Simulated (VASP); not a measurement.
# NaNiO2 (C2/m) in VASP: single point with PBE

Aim: the single point of NaNiO2 with PBE.

Everything below comes from runs of VASP 6.6.1. Logs are shortened: lines on timing, memory, paths and dates and some standing lists are left out, and cuts for length are marked.

### Step 1. The structure

Symmetry: C2/m, No. 12, monoclinic system. The conventional cell has a = 5.330 Å, b = 2.860 Å, c = 5.590 Å, α = 90.00°, β = 110.50°, γ = 90.00°. Around Ni (site symmetry 2/m) lie 6 O at 1.95 to 2.17 Å. Na (site symmetry 2/m) has 6 O at 2.29 to 2.34 Å as nearest neighbours. O (site symmetry m) is surrounded by 3 Ni at 1.95 to 2.17 Å.

### Step 2. Single point, PBE, collinear spin, ferromagnetic start

INCAR reads:

```
PREC = Accurate
ENCUT = 520
EDIFF = 1E-7
ISMEAR = -1
SIGMA = 0.05
LREAL = F
LASPH = T
NELM = 100
ALGO = Normal
ISIF = 2
LWAVE = F
LCHARG = T
ISPIN = 2
MAGMOM = 2.5 0 0 0
LORBIT = 11
LMAXMIX = 4
GGA = PE
LELF = T
LVHAR = T
NBANDS = 26
```

KPOINTS reads:

```
Automatic mesh
0
Gamma
  11 11 5
```

POSCAR reads:

```
NaNiO2
1.0
    2.6650000000     -1.4300000000      0.0000000000
    2.6650000000      1.4300000000      0.0000000000
   -1.9576592612      0.0000000000      5.2359975379
Ni Na O
1 1 2
Direct
    0.0000000000      0.0000000000      0.0000000000
    0.5000000000      0.5000000000      0.5000000000
    0.7220000000      0.7220000000      0.2050000000
    0.2780000000      0.2780000000      0.7950000000
```

Potentials or basis: VASP PAW PBE potentials, release 64 (Ni, Na_pv, O).

On the command line:

```bash
$ cat potpaw_PBE.64/Ni/POTCAR potpaw_PBE.64/Na_pv/POTCAR potpaw_PBE.64/O/POTCAR > POTCAR
$ mpirun -np 1 vasp_std > vasp.out
```

OUTCAR:

```text
PREC = Accurate
   ENCUT = 520
   EDIFF = 1E-7
   ISMEAR = -1
   LREAL = F
   LASPH = T
   NELM = 100
   ISIF = 2
   ISPIN = 2
   LORBIT = 11
   GGA = PE

 ion  position               nearest neighbor table
   1  0.000  0.000  0.000-   3 1.95   3 1.95   4 1.95   4 1.95   3 2.17   4 2.17
   2  0.500  0.500  0.500-   4 2.29   4 2.29   3 2.29   3 2.29   3 2.34   4 2.34
   3  0.722  0.722  0.205-   1 1.95   1 1.95   1 2.17   2 2.29   2 2.29   2 2.34
   4  0.278  0.278  0.795-   1 1.95   1 1.95   1 2.17   2 2.29   2 2.29   2 2.34

  LATTYP: Found a base centered monoclinic cell.
 ALAT       =     5.3300000000
 B/A-ratio  =     0.5365853659
 C/A-ratio  =     1.0487804878
 COS(beta)  =    -0.3502073813

  Lattice vectors:

 A1 = (   2.6650000000,  -1.4300000000,   0.0000000000)
 A2 = (   2.6650000000,   1.4300000000,   0.0000000000)
 A3 = (  -1.9576592612,   0.0000000000,   5.2359975379)

Analysis of symmetry for initial positions (statically):
=====================================================================
 Subroutine PRICEL returns:
 Original cell was already a primitive cell.

 Routine SETGRP: Setting up the symmetry group for a
 base centered monoclinic supercell.

 Subroutine GETGRP returns: Found  4 space group operations
 (whereof  4 operations were pure point group operations)
 out of a pool of  4 trial point group operations.

The static configuration has the point symmetry C_2h.

Analysis of symmetry for dynamics (positions and initial velocities):
=====================================================================
 Subroutine PRICEL returns:
 Original cell was already a primitive cell.

 Routine SETGRP: Setting up the symmetry group for a
 base centered monoclinic supercell.

 Subroutine GETGRP returns: Found  4 space group operations
 (whereof  4 operations were pure point group operations)
 out of a pool of  4 trial point group operations.

The dynamic configuration has the point symmetry C_2h.

Analysis of structural, dynamic, and magnetic symmetry:
=====================================================================
 Subroutine PRICEL returns:
 Original cell was already a primitive cell.

 Routine SETGRP: Setting up the symmetry group for a
 base centered monoclinic supercell.

 Subroutine GETGRP returns: Found  4 space group operations
 (whereof  4 operations were pure point group operations)
 out of a pool of  4 trial point group operations.

The overall configuration has the point symmetry C_2h.

 Subroutine INISYM returns: Found  4 space group operations
 (whereof  4 operations are pure point group operations),
 and found     1 'primitive' translations

----------------------------------------------------------------------------------------

                                     Primitive cell

  volume of cell :      39.9082

  direct lattice vectors                    reciprocal lattice vectors
     2.665000000 -1.430000000  0.000000000     0.187617261 -0.349650350  0.070147219
     2.665000000  1.430000000  0.000000000     0.187617261  0.349650350  0.070147219
    -1.957659261  0.000000000  5.235997538     0.000000000  0.000000000  0.190985575

  length of vectors
     3.024421432  3.024421432  5.590000000     0.402959348  0.402959348  0.190985575

  position of ions in fractional coordinates (direct lattice)
     0.000000000  0.000000000  0.000000000
     0.500000000  0.500000000  0.500000000
     0.722000000  0.722000000  0.205000000
     0.278000000  0.278000000  0.795000000

  ion indices of the primitive-cell ions
   primitive index   ion index
                 1           1
                 2           2
                 3           3
                 4           4

----------------------------------------------------------------------------------------

 KPOINTS: Automatic mesh

Automatic generation of k-mesh.
 Grid dimensions read from file:
 generate k-points for:   11   11    5

 Generating k-lattice:

  Cartesian coordinates                     Fractional coordinates (reciprocal lattice)
     0.017056115 -0.031786395  0.006377020     0.090909091 -0.000000000  0.000000000
     0.017056115  0.031786395  0.006377020    -0.000000000  0.090909091  0.000000000
     0.000000000  0.000000000  0.038197115     0.000000000  0.000000000  0.200000000

  Length of vectors
     0.036632668  0.036632668  0.038197115

  Shift w.r.t. Gamma in fractional coordinates (k-lattice)
     0.000000000  0.000000000  0.000000000

 Subroutine IBZKPT returns following result:
 ===========================================

 Found    168 irreducible k-points:

 Following reciprocal coordinates:
            Coordinates               Weight
  0.000000  0.000000  0.000000      1.000000
  0.090909 -0.000000  0.000000      4.000000
  0.181818 -0.000000  0.000000      4.000000
  0.272727  0.000000  0.000000      4.000000
  0.363636 -0.000000  0.000000      4.000000
  0.454545 -0.000000  0.000000      4.000000
[... 16 lines left out ...]
 -0.272727  0.181818 -0.000000      4.000000
 -0.181818  0.181818  0.000000      2.000000
 [... further k-points ...]
   k-points           NKPTS =    168   k-points in BZ     NKDIM =    168   number of bands    NBANDS=     26
   number of dos      NEDOS =    301   number of ions     NIONS =      4
   total plane-waves  NPLWV =  24192
   dimension x,y,z NGX =    24 NGY =   24 NGZ =   42
   dimension x,y,z NGXF=    48 NGYF=   48 NGZF=   84
   ions per type =               1   1   2
   NGX,Y,Z   is equivalent  to a cutoff of  13.19, 13.19, 12.49 a.u.
   NGXF,Y,Z  is equivalent  to a cutoff of  26.38, 26.38, 24.98 a.u.
 SYSTEM =  unknown system
   PREC   = accura    normal or accurate (medium, high low for compatibility)
   ISTART =      0    job   : 0-new  1-cont  2-samecut
   ICHARG =      2    charge: 1-file 2-atom 10-const
   ISPIN  =      2    spin polarized calculation?
   LNONCOLLINEAR =      F non collinear calculations
   LSORBIT =      F    spin-orbit coupling
   LASPH  =      T    aspherical Exc in radial PAW
   ENCUT  =  520.0 eV  38.22 Ry    6.18 a.u.   5.62  5.62 10.39*2*pi/ulx,y,z
   NELM   =    100;   NELMIN=  2; NELMDL= -5     # of ELM steps
   EDIFF  = 0.1E-06   stopping-criterion for ELM
   LREAL  =      F    real-space projection
   EDIFFG = 0.1E-05   stopping-criterion for IOM
   NSW    =      0    number of steps for IOM
   IBRION =     -1    ionic relax: 0-MD 1-quasi-New 2-CG
   NFREE  =      0    steps in history (QN), initial steepest desc. (CG)
   ISIF   =      2    stress and relaxation
   ISYM   =      2    0-nonsym 1-usesym 2-fastsym
   POTIM  = 0.5000    time-step for ionic-motion
   TEBEG  =    0.0;   TEEND  =   0.0 temperature during run
   PSTRESS=    0.0 pullay stress
   NELECT =      29.0000    total number of electrons
   NUPDOWN=      -1.0000    fix difference up-down
   EMIN   =  10.00;   EMAX   =-10.00  energy-range for DOS
   EFERMI =   0.00;   METHOD = LEGACY
   ISMEAR =    -1;   SIGMA  =   0.05  broadening in eV -4-tet -1-fermi 0-gaus
   EFERMI_NEDOS =   21; number of points for ismear=-14 and -15
   IALGO  =     38    algorithm
   IMIX   =      4    mixing-type and parameters
     AMIX     =   0.40;   BMIX     =  1.00
     AMIX_MAG =   1.60;   BMIX_MAG =  1.00
  volume/ion in A,a.u.               =       9.98        67.33
  Fermi-wavevector in a.u.,A,eV,Ry     =   1.471815  2.781327 29.473482  2.166240
  Thomas-Fermi vector in A             =   2.586905
   LORBIT       =     11    0 simple, 1 ext, 2 COOP (PROOUT), +10 PAW based schemes
   GGA     = PE    functional components
   LHFCALC =     F    Hartree Fock is set to
   AEXX    =    0.0000 exact exchange contribution
   IVDW    =     0    specifies the selected vdW correction
   LEPSILON=     F    determine dielectric tensor
   LRPA    =     F    only Hartree local field effects (RPA)
 spin polarized calculation
  energy-cutoff  :      520.00
  volume of cell :       39.91
 maximum number of plane-waves:      1093
   NGX = 11   NGY = 11   NGZ = 21

 number of electron      28.9999981 magnetization       0.9999527

 Free energy of the ion-electron system (eV)
  ---------------------------------------------------
  ext. energy  EPLUGINS =         0.00000000
  ---------------------------------------------------
  free energy    TOTEN  =       -21.15167039 eV

  energy without entropy =      -21.14480357  energy(sigma->0) =      -21.14823698

 E-fermi :   4.7423     XC(G=0): -11.2443

 val. band max:        4.7370219539   @ k =  -0.0909   0.0000   0.2000
 cond. band min:       4.7492596018   @ k =  -0.1818   0.1818   0.4000
 fundamental gap:      0.0122376479
 Fermi energy:         4.7422641836

 spin component 1

 k-point     1 :       0.0000    0.0000    0.0000
  band No.  band energies     occupation
      1     -17.8975      1.00000
      2     -17.7173      1.00000
      3     -17.7068      1.00000
      4     -14.4487      1.00000
      5     -12.9714      1.00000
      6      -1.5490      1.00000
[... 685 lines left out ...]
     25      23.5609      0.00000
     26      25.0656      0.00000

 [... further k-points ...]

 spin component 2

 k-point     1 :       0.0000    0.0000    0.0000
  band No.  band energies     occupation
      1     -17.8873      1.00000
      2     -17.7110      1.00000
      3     -17.7036      1.00000
      4     -14.2719      1.00000
      5     -12.7849      1.00000
      6      -1.3686      1.00000
[... 685 lines left out ...]
     25      23.6317      0.00000
     26      25.1584      0.00000

 [... further k-points ...]

------------------------ aborting loop because EDIFF is reached ----------------------------------------

  FORCE on cell =-STRESS in cart. coord.  units (eV):
  Direction    XX          YY          ZZ          XY          YZ          ZX
  --------------------------------------------------------------------------------------
  -------------------------------------------------------------------------------------
  Total        0.4243086      0.0742339     -0.4651286      0.0000000      0.0000000     -0.3330213
  in kB       17.0345138      2.9802335    -18.6732961      0.0000000      0.0000000    -13.3696482
  external PRESSURE =       0.4471504 kB  Pullay stress =       0.0000000 kB

 VOLUME and BASIS-vectors are now :
 -----------------------------------------------------------------------------
  energy-cutoff  :      520.00
  volume of cell :       39.91
      direct lattice vectors                 reciprocal lattice vectors
     2.665000000 -1.430000000  0.000000000     0.187617261 -0.349650350  0.070147219
     2.665000000  1.430000000  0.000000000     0.187617261  0.349650350  0.070147219
    -1.957659261  0.000000000  5.235997538     0.000000000  0.000000000  0.190985575

 POSITION                                       TOTAL-FORCE (eV/Angst)
 -----------------------------------------------------------------------------------
      0.00000      0.00000      0.00000        -0.000000      0.000000      0.000000
      1.68617      0.00000      2.61800        -0.000000     -0.000000      0.000000
      3.44694      0.00000      1.07338        -0.254486      0.000000     -0.857576
     -0.07460      0.00000      4.16262         0.254486      0.000000      0.857576
 -----------------------------------------------------------------------------------
    total drift:                                0.000000      0.000000      0.000000

  FREE ENERGIE OF THE ION-ELECTRON SYSTEM (eV)
  ---------------------------------------------------
  free  energy   TOTEN  =       -21.1516703906 eV

  energy  without entropy=      -21.1448035748  energy(sigma->0) =      -21.14823698

 total charge

# of ion       s       p       d       tot
------------------------------------------
    1        0.403   0.546   8.163   9.112
    2        0.071   6.012   0.000   6.083
    3        1.566   3.394   0.000   4.960
    4        1.566   3.394   0.000   4.960
--------------------------------------------------
tot          3.605  13.346   8.163  25.114

 magnetization (x)

# of ion       s       p       d       tot
------------------------------------------
    1        0.003  -0.001   0.733   0.735
    2        0.003   0.003   0.000   0.005
    3        0.008   0.097   0.000   0.105
    4        0.008   0.097   0.000   0.105
--------------------------------------------------
tot          0.022   0.196   0.733   0.951
```

Run time: 6.8 min. Hardware: 1 thread of Intel Xeon Platinum 8175M at 2.50GHz (Skylake/Cascade Lake), shared host; peak memory 0.37 GiB.

Results:

| Item | Value |
| --- | --- |
| Free energy | -21.1517 eV |
| Pressure | 0.0 GPa |
| Largest force | 0.895 eV/Å |
| Band gap on the k mesh | none (metal or under the smearing width) |
| Net moment | 1.00 μB per cell |
| Site moments | Ni +0.73; Na +0.01; O +0.10 μB |
| Valence electrons inside the program's atomic spheres | Ni 9.11; Na 6.08; O 4.96 |

Forces on the atoms (eV/Å):
```
Ni   0.000  0.000  0.000
Na   0.000  0.000  0.000
O   -0.254  0.000 -0.858
O    0.254  0.000  0.858
```

Levels at points of the mesh, in eV from the Fermi level:
Spin up:
```csv
k point,band 11,band 12,band 13,band 14,band 15,band 16,band 17,band 18,band 19,band 20
"(0.00, 0.00, 0.00)",-2.16,-1.95,-1.87,-1.58,0.07,0.76,3.74,7.58,9.69,15.37
```
Spin down:
| k point | band 10 | band 11 | band 12 | band 13 | band 14 | band 15 | band 16 | band 17 | band 18 | band 19 |
| --- | --- | --- | --- | --- | --- | --- | --- | --- | --- | --- |
| (0.00, 0.00, 0.00) | -1.83 | -1.80 | -1.78 | -1.53 | -1.11 | 1.12 | 1.32 | 3.88 | 7.66 | 9.88 |

Caveat: a cell with one magnetic atom can't hold antiferromagnetic order, which such compounds often take; semilocal functionals often make such compounds metallic where correlation or magnetic order opens a gap, which also shifts bond lengths. With open d or f shells a metallic result of PBE can be an artefact of self-interaction; +U or a hybrid may open a gap.
